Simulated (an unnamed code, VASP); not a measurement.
## Cu2O (Cuprite) in two plane-wave programs

One calculation is typed for both programs; each brings its own data sets. How far apart do they land? The cell is taken from a series of runs on this material, whose earlier steps may have relaxed, scaled, displaced or heated it; both programs get it as it stands.

Program: the unnamed code. Level of theory: plane waves, with VASP 6.6.1 beside it; PBEsol. Results are calculated unless marked as measured.

**1. The starting structure**

It takes space group Pn-3m (No. 224, cubic). Conventional cell: a = 4.305 Å, b = 4.305 Å, c = 4.305 Å, α = 90.00°, β = 90.00°, γ = 90.00°. Nearest to O lie 4 Cu at 1.86 Å. Cu has 2 O at 1.86 Å nearest. Farther neighbours and most contacts between anions are not listed.

Structure file:

```cif
data_structure
_symmetry_space_group_name_H-M 'P 1'
_symmetry_Int_Tables_number 1
_cell_length_a 4.3049
_cell_length_b 4.3049
_cell_length_c 4.3049
_cell_angle_alpha 90.000
_cell_angle_beta 90.000
_cell_angle_gamma 90.000
_cell_volume 79.78
loop_
_atom_site_label
_atom_site_type_symbol
_atom_site_fract_x
_atom_site_fract_y
_atom_site_fract_z
_atom_site_occupancy
O1 O 0.00000 0.00000 0.00000 1
O2 O 0.50000 0.50000 0.50000 1
Cu3 Cu 0.25000 0.25000 0.25000 1
Cu4 Cu 0.25000 0.75000 0.75000 1
Cu5 Cu 0.75000 0.75000 0.25000 1
Cu6 Cu 0.75000 0.25000 0.75000 1
```

**2. The unnamed code: zone-centre phonons, PBEsol**

The unnamed code runs on its PAW soft_1 files.

Second derivatives magnify differences that forces hide, and they need a tight electronic threshold.

File input.yaml:

```yaml
crystal:
  lattice:
    - [4.3048898681, 0.0, 0.0]
    - [0.0, 4.3048898681, 0.0]
    - [0.0, 0.0, 4.3048898681]
  atoms:
    - { symbol: O, position: [0.0, 0.0, 0.0] }
    - { symbol: O, position: [0.5, 0.5, 0.5] }
    - { symbol: Cu, position: [0.25, 0.25, 0.25] }
    - { symbol: Cu, position: [0.25, 0.75, 0.75] }
    - { symbol: Cu, position: [0.75, 0.75, 0.25] }
    - { symbol: Cu, position: [0.75, 0.25, 0.75] }
kpoints:
  mp_grid: { grid: [8, 8, 8] }
hamiltonian:
  xc: pbesol
  pseudopotentials: { kind: paw, paw: { folder: soft_1 }, xc_functional: pbe }
scf:
  occupations: { method: fixed }
output:
  eigenvalues: true
phonons:
  method: dfpt
  dielectric: true
  rigid_motions: translations
```

The run is started by

```
> dft run input.yaml --threads 4 --pin off --max-ram 16384MiB --backend cpu --events-out ev --progress --plain --runs-dir out
```

Numbers of over 12 decimals in the logs are rounded to 6 here.

What it wrote:

```text
Engine: dft, aarch64-unknown-linux-gnu
Pseudopotentials: kind: paw
Pseudopotential: O, paw, valence charge 6, recommended cutoff 420 eV (normal), soft_1/O.paw
Pseudopotential: Cu, paw, valence charge 19, recommended cutoff 420 eV (normal), soft_1/Cu.paw
Functional definition: PBEsol
  exchange = pbesol_x
  correlation = pbesol_c
Crystal: 6 atoms, lattice volume = 79.779 Å³
Basis set: ecut = 420 eV, 1551 PW (Γ), exchange–correlation on 60×60×60 points (8 copies of the dense FFT grid, shifted against one another)
Bands: 53, of which v1, the nominal top of the filled ones, is band 44 counted from 1 (43 counted from 0)
Symmetry: 48 space group operations
k-points: 150 of 512 (irreducible under 2 space group operations, time reversal used)
Non-local potential: O, projectors of the file, l = 0: 2, l = 1: 2, l = 2: 1
Non-local potential: Cu, projectors of the file, l = 0: 3, l = 1: 2, l = 2: 3, l = 3: 1
PAW form: soft (Blöchl's): semilocal exchange-correlation on the pseudo side does not see the compensation charge
PAW frozen core: O, regenerated for the run's functional, and the local potential with it (the file was generated under x = pbe(κ = 0.804, μ = 0.219515), c = pbe(β = 0.066725))
PAW frozen core: Cu, regenerated for the run's functional, and the local potential with it (the file was generated under x = pbe(κ = 0.804, μ = 0.219515), c = pbe(β = 0.066725))
PAW one-centre angular grid: O, 110 points (default); XC on 64 Gauss nodes
PAW one-centre angular grid: Cu, 590 points (default); XC on 64 Gauss nodes
Initial density: superposition of atomic densities (chi_scale 0.1, normalization cell, long waves kept (reshape's long-wave potential 0.00 eV rms))
Initial wavefunctions: pseudopotential atomic-orbital guess
Functional: x = pbesol(κ = 0.804, μ = 0.123457), c = pbesol(β = 0.046)
SCF iter   1: F=—  HF=-27474.223049 eV  |F-HF|=—  |Δ(HF+E_count)|=         —  Δρ=8.49e-2  dr2=3.21e0  ethr=3.10e-3  ⟨swp⟩=4.0  Hψ=21630  notcnv=0  defer=696
preconditioner: auto → Resta (q_TF=auto, 2.773 Å⁻¹)  ε∞=11.6  [insulator: Δε(μ)=0.478 eV  Ē_g=9.552 eV  n_scr=26 (ndim 8)  ℏωp=31.1 eV  f_vac=0.007  ε∞_Penn≈11.6]
SCF iter   2: F=—  HF=-27473.845582 eV  |F-HF|=—  |Δ(HF+E_count)|=   3.77e-1  Δρ=2.37e-2  dr2=1.29e-1  ethr=3.10e-3  ⟨swp⟩=2.0  Hψ=13854  notcnv=0  defer=780
SCF iter   3: F=—  HF=-27473.925300 eV  |F-HF|=—  |Δ(HF+E_count)|=   7.97e-2  Δρ=3.23e-2  dr2=4.40e-1  ethr=1.47e-4  ⟨swp⟩=2.0  Hψ=14441  notcnv=0  defer=1013
SCF iter   4: F=—  HF=-27473.936489 eV  |F-HF|=—  |Δ(HF+E_count)|=   1.12e-2  Δρ=2.13e-2  dr2=1.95e-1  ethr=1.47e-4  ⟨swp⟩=2.1  Hψ=16136  notcnv=0  defer=981
SCF iter   5: F=—  HF=-27473.871461 eV  |F-HF|=—  |Δ(HF+E_count)|=   6.50e-2  Δρ=2.73e-3  dr2=2.51e-3  ethr=1.47e-4  ⟨swp⟩=2.3  Hψ=12386  notcnv=0  defer=1020
SCF iter   6: F=—  HF=-27473.875294 eV  |F-HF|=—  |Δ(HF+E_count)|=   3.83e-3  Δρ=9.89e-4  dr2=6.48e-4  ethr=2.86e-6  ⟨swp⟩=2.0  Hψ=13681  notcnv=0  defer=1027
SCF iter   7: F=—  HF=-27473.875447 eV  |F-HF|=—  |Δ(HF+E_count)|=   1.54e-4  Δρ=2.12e-4  dr2=4.41e-5  ethr=7.36e-7  ⟨swp⟩=2.0  Hψ=11679  notcnv=0  defer=864
SCF iter   8: F=—  HF=-27473.875457 eV  |F-HF|=—  |Δ(HF+E_count)|=   9.56e-6  Δρ=1.20e-4  dr2=6.75e-6  ethr=5.01e-8  ⟨swp⟩=2.2  Hψ=11279  notcnv=0  defer=438
SCF iter   9: F=—  HF=-27473.875461 eV  |F-HF|=—  |Δ(HF+E_count)|=   4.13e-6  Δρ=1.08e-5  dr2=7.70e-8  ethr=7.67e-9  ⟨swp⟩=1.0  Hψ=7528  notcnv=0  defer=434
SCF iter  10: F=—  HF=-27473.875461 eV  |F-HF|=—  |Δ(HF+E_count)|=   2.31e-8  Δρ=5.41e-6  dr2=1.81e-8  ethr=8.75e-11  ⟨swp⟩=2.1  Hψ=11319  notcnv=0  defer=434
SCF iter  11: F=—  HF=-27473.875461 eV  |F-HF|=—  |Δ(HF+E_count)|=   2.53e-9  Δρ=1.81e-6  dr2=2.28e-9  ethr=2.06e-11  ⟨swp⟩=1.0  Hψ=7517  notcnv=0  defer=434
SCF iter  12: F=—  HF=-27473.875461 eV  |F-HF|=—  |Δ(HF+E_count)|=  5.82e-11  Δρ=8.73e-7  dr2=3.05e-10  ethr=2.59e-12  ⟨swp⟩=2.0  Hψ=11594  notcnv=0  defer=434
SCF iter  13: F=-27473.875461 eV  HF=-27473.875461 eV  |F-HF|=1.46e-11  |Δ(HF+E_count)|=  2.18e-11  Δρ=1.08e-7  dr2=5.84e-12  ethr=1.00e-12  ⟨swp⟩=10.9  Hψ=39641  notcnv=0
SCF 1 converged in 13 iterations: F = -27473.875461 eV  dr2 = 5.84e-12
  greatest PAW one-centre occupation: 1.000 electrons in one spin orbital (limit 2), on the Cu atom at site 5 (counted from 0), in its partial waves of l = 0
DFPT response loops at Γ: preconditioner auto → Resta (q_TF=auto, 2.773 Å⁻¹)  ε∞=11.9 (no band partly filled); β = 1.00, the filter's whole step (`scf.mixing.beta` (0.50) is not read by the response loops at its default; to damp them type it under 1.00, their step now; it binds the ground state too); Broyden in place of MSR1
── the response to a field inside a basis, on 10×10×10 k-points: an SCF that follows is theirs, and a resumed run solves both again ──
Bands: 45, of which v1, the nominal top of the filled ones, is band 44 counted from 1 (43 counted from 0)
k-points: 35
Initial density: handed on by an earlier stage of this run
Initial wavefunctions: pseudopotential atomic-orbital guess (no wavefunctions were taken with the density)
Eigensolver: Dense (35 Hₖ)
SCF iter   1: F=—  HF=-27473.786665 eV  |F-HF|=—  |Δ(HF+E_count)|=         —  Δρ=3.90e-4  dr2=3.98e-5  ethr=1.00e-1
preconditioner: auto → Resta (q_TF=auto, 2.773 Å⁻¹)  ε∞=30.0  [insulator: Δε(μ)=0.459 eV  Ē_g=5.781 eV  n_scr=26 (ndim 8)  ℏωp=31.1 eV  f_vac=0.021  ε∞_Penn≈30.0]
SCF iter   2: F=—  HF=-27473.786707 eV  |F-HF|=—  |Δ(HF+E_count)|=   4.10e-5  Δρ=8.10e-4  dr2=2.74e-4  ethr=4.52e-8
SCF iter   3: F=—  HF=-27473.786717 eV  |F-HF|=—  |Δ(HF+E_count)|=   1.05e-5  Δρ=3.54e-4  dr2=4.83e-5  ethr=4.52e-8
SCF iter   4: F=—  HF=-27473.786673 eV  |F-HF|=—  |Δ(HF+E_count)|=   4.37e-5  Δρ=6.50e-5  dr2=9.23e-7  ethr=4.52e-8
SCF iter   5: F=—  HF=-27473.786677 eV  |F-HF|=—  |Δ(HF+E_count)|=   3.96e-6  Δρ=3.31e-5  dr2=3.85e-7  ethr=1.05e-9
SCF iter   6: F=-27473.786678 eV  HF=-27473.786678 eV  |F-HF|=8.98e-9  |Δ(HF+E_count)|=   4.39e-7  Δρ=9.75e-6  dr2=6.41e-8  ethr=4.37e-10
SCF 1 converged in 6 iterations: F = -27473.786678 eV  dr2 = 6.41e-8
DFPT response loops at Γ: preconditioner auto → Resta (q_TF=auto, 2.773 Å⁻¹)  ε∞=11.4 (no band partly filled); β = 1.00, the filter's whole step (`scf.mixing.beta` (0.50) is not read by the response loops at its default; to damp them type it under 1.00, their step now; it binds the ground state too); Broyden in place of MSR1
WARN: field response: ε∞ stands inside a basis, on 10×10×10 points; the force constants stand on the 8×8×8 k-mesh, whose period is 9.95 times the interband length at k = (0.0000, 0.0000, 0.0000), direct gap 0.426 eV, under 14: take them and everything formed from them as unconverged, and compare with a denser kpoints.mp_grid
SCF converged after 13 iterations
Free energy (F): -27473.875461 eV
Harris-Foulkes:  -27473.875461 eV  (|F-HF|=1.46e-11)
Internal energy: -27473.875461 eV  (E = F + TS)
E sigma→0 (E₀):  -27473.875461 eV
Fermi energy:    10.029778 eV
--- Per-component energies (eV) ---
  E_band       = -1898.773638
  E_kinetic    = 1371.483867
  E_local      = -21769.582692  (includes V_loc(G=0)·N_el)
  E_nonlocal   = 3695.468528
  E_hartree    = 9198.021182
  E_xc         = -406.890103
  E_vxc        = -525.358494  (∫ρ·V_xc dr)
  E_paw        = -7440.758703  (= ΣΔE_a)
  E_vpaw       = -3066.831728  (= ΣTr[D̂ρ^β])
  E_aug_tail   = 0.004856  (compensation charges beyond the density's cutoff)
  E_ewald      = -12122.517783
  E_core_change = 0.895386  (= ΣΔE_core)
  E_smearing   = -0.000000  (= −TS)
  E_closure    = -0.000000  (closes the sum)
  Σ components = -27473.875461   (vs F -27473.875461, Δ=0.00e0)
--- Band table (eV; the first three rows and the last of 150) ---
  k-point 0: bands = [... 40 lower, 8.5548, 10.0298, 10.0298, 10.0298, 10.4559, 11.2854, 11.2854, 17.7045, ... 5 higher]
  k-point 1: bands = [... 40 lower, 8.5401, 9.4773, 9.9924, 9.9924, 10.5915, 11.5307, 11.8739, 17.3882, ... 5 higher]
  k-point 2: bands = [... 40 lower, 8.5570, 8.7335, 9.8854, 9.8854, 10.9792, 12.1746, 12.5636, 16.9016, ... 5 higher]
  k-point 149: bands = [... 40 lower, 9.0495, 9.4891, 9.4891, 9.4891, 12.4476, 12.4476, 12.4476, 14.7578, ... 5 higher]
--- Phonons (Γ-DFPT): 2 representative perturbations + reference, on 150 of 512 k-points (Σ response iterations 8) ---
  k mesh reduced under 2 symmetry operations, with k and −k counted as one. Each operation leaves every solved perturbation unchanged. A smaller set is not considered because the run solves the response to a homogeneous field
  ASR residual: 6.000e-5 → 0.000e0 eV/Å²; symmetrization residual: 1.606e-6 eV/Å²
  ASR residual per site (eV/Å²): 3.00e-5 3.00e-5 6.00e-5 6.00e-5 6.00e-5 6.00e-5
  Γ frequencies (cm⁻¹): 0.00 0.00 0.00 73.05 73.05 73.05 78.48 78.48 150.66 150.66 150.66 322.65 481.88 481.88 481.88 588.75 588.75 588.75
  ε∞ (high-frequency dielectric tensor):
        9.134969     0.000000     0.000000
        0.000000     9.134969     0.000000
        0.000000     0.000000     9.134969
  ε⁰ (static dielectric tensor: ions relaxed, cell fixed):
        9.946285     0.000000    -0.000000
        0.000000     9.946285    -0.000000
       -0.000000    -0.000000     9.946285
  ε⁰ − ε∞ (ionic part):
        0.811316     0.000000    -0.000000
        0.000000     0.811316    -0.000000
       -0.000000    -0.000000     0.811316
  softest optical mode at Γ: 73.05 cm⁻¹; the repairs (sum rule, projections) moved no ω² at Γ by more than (1.00 cm⁻¹)²
  Born effective charges Z* (e; rows j = field, columns β = displacement):
    site 0:
        -1.62275   -0.00000   -0.00000
        -0.00000   -1.62275    0.00000
        -0.00000   -0.00000   -1.62275
    site 1:
        -1.62275   -0.00000   -0.00000
        -0.00000   -1.62275    0.00000
        -0.00000   -0.00000   -1.62275
    site 2:
         0.81137    0.42053    0.42053
         0.42053    0.81137    0.42053
         0.42053    0.42053    0.81137
    site 3:
         0.81137   -0.42053   -0.42053
        -0.42053    0.81137    0.42053
        -0.42053    0.42053    0.81137
    site 4:
         0.81137    0.42053   -0.42053
         0.42053    0.81137   -0.42053
        -0.42053   -0.42053    0.81137
    site 5:
[...]
Z* charge neutrality: 2.141e-3 e pre-enforcement
  solved inside a basis spanned on kpoints, on 10×10×10 k-points transformed towards the longest dipole: ε∞ is read to err by 2.8e-2, Z* by 2.0e-2 e (field_mesh: kpoints solves on kpoints); Z* is corrected for what the basis lacks
  optical modes at Γ without the LO–TO term, one row a degenerate level:
      ω (cm⁻¹)  modes    IR ((D/Å)²/amu)
[...]
optical modes at Γ + LO–TO along q̂ = [1.0000, 0.0000, 0.0000]:
      ω (cm⁻¹)  modes    IR ((D/Å)²/amu)
[...]
optical modes at Γ + LO–TO along q̂ = [0.0000, 1.0000, 0.0000]:
      ω (cm⁻¹)  modes    IR ((D/Å)²/amu)
[...]
optical modes at Γ + LO–TO along q̂ = [0.0000, 0.0000, 1.0000]:
      ω (cm⁻¹)  modes    IR ((D/Å)²/amu)
         73.05      3             0.0000
         78.48      2             0.0000
        150.66      2             0.2039
        151.57      1             0.0872
        322.65      1             0.0000
        481.88      3             0.0000
        588.75      2            17.9246
        610.64      1             8.9770
```

It took 2.2 min on 4 threads of Arm Neoverse V1, shared host; peak memory 2.5 GiB.

[end of part 1 of 3]

[Lines on the potential files, build, host, timing and source positions are cut from VASP's logs without a mark.]

[Logs are printed without paths, hosts, clocks, repeated set-up lines and the standing remarks that a program may print on its own settings, such as how far it seeks lower states.]

[Hosts, paths, dates, database ids (printed as entryN), source tags and the programs' standing remarks are cut or masked in the printed files.]

[VASP runs that did not converge can be left out without a line of their own.]
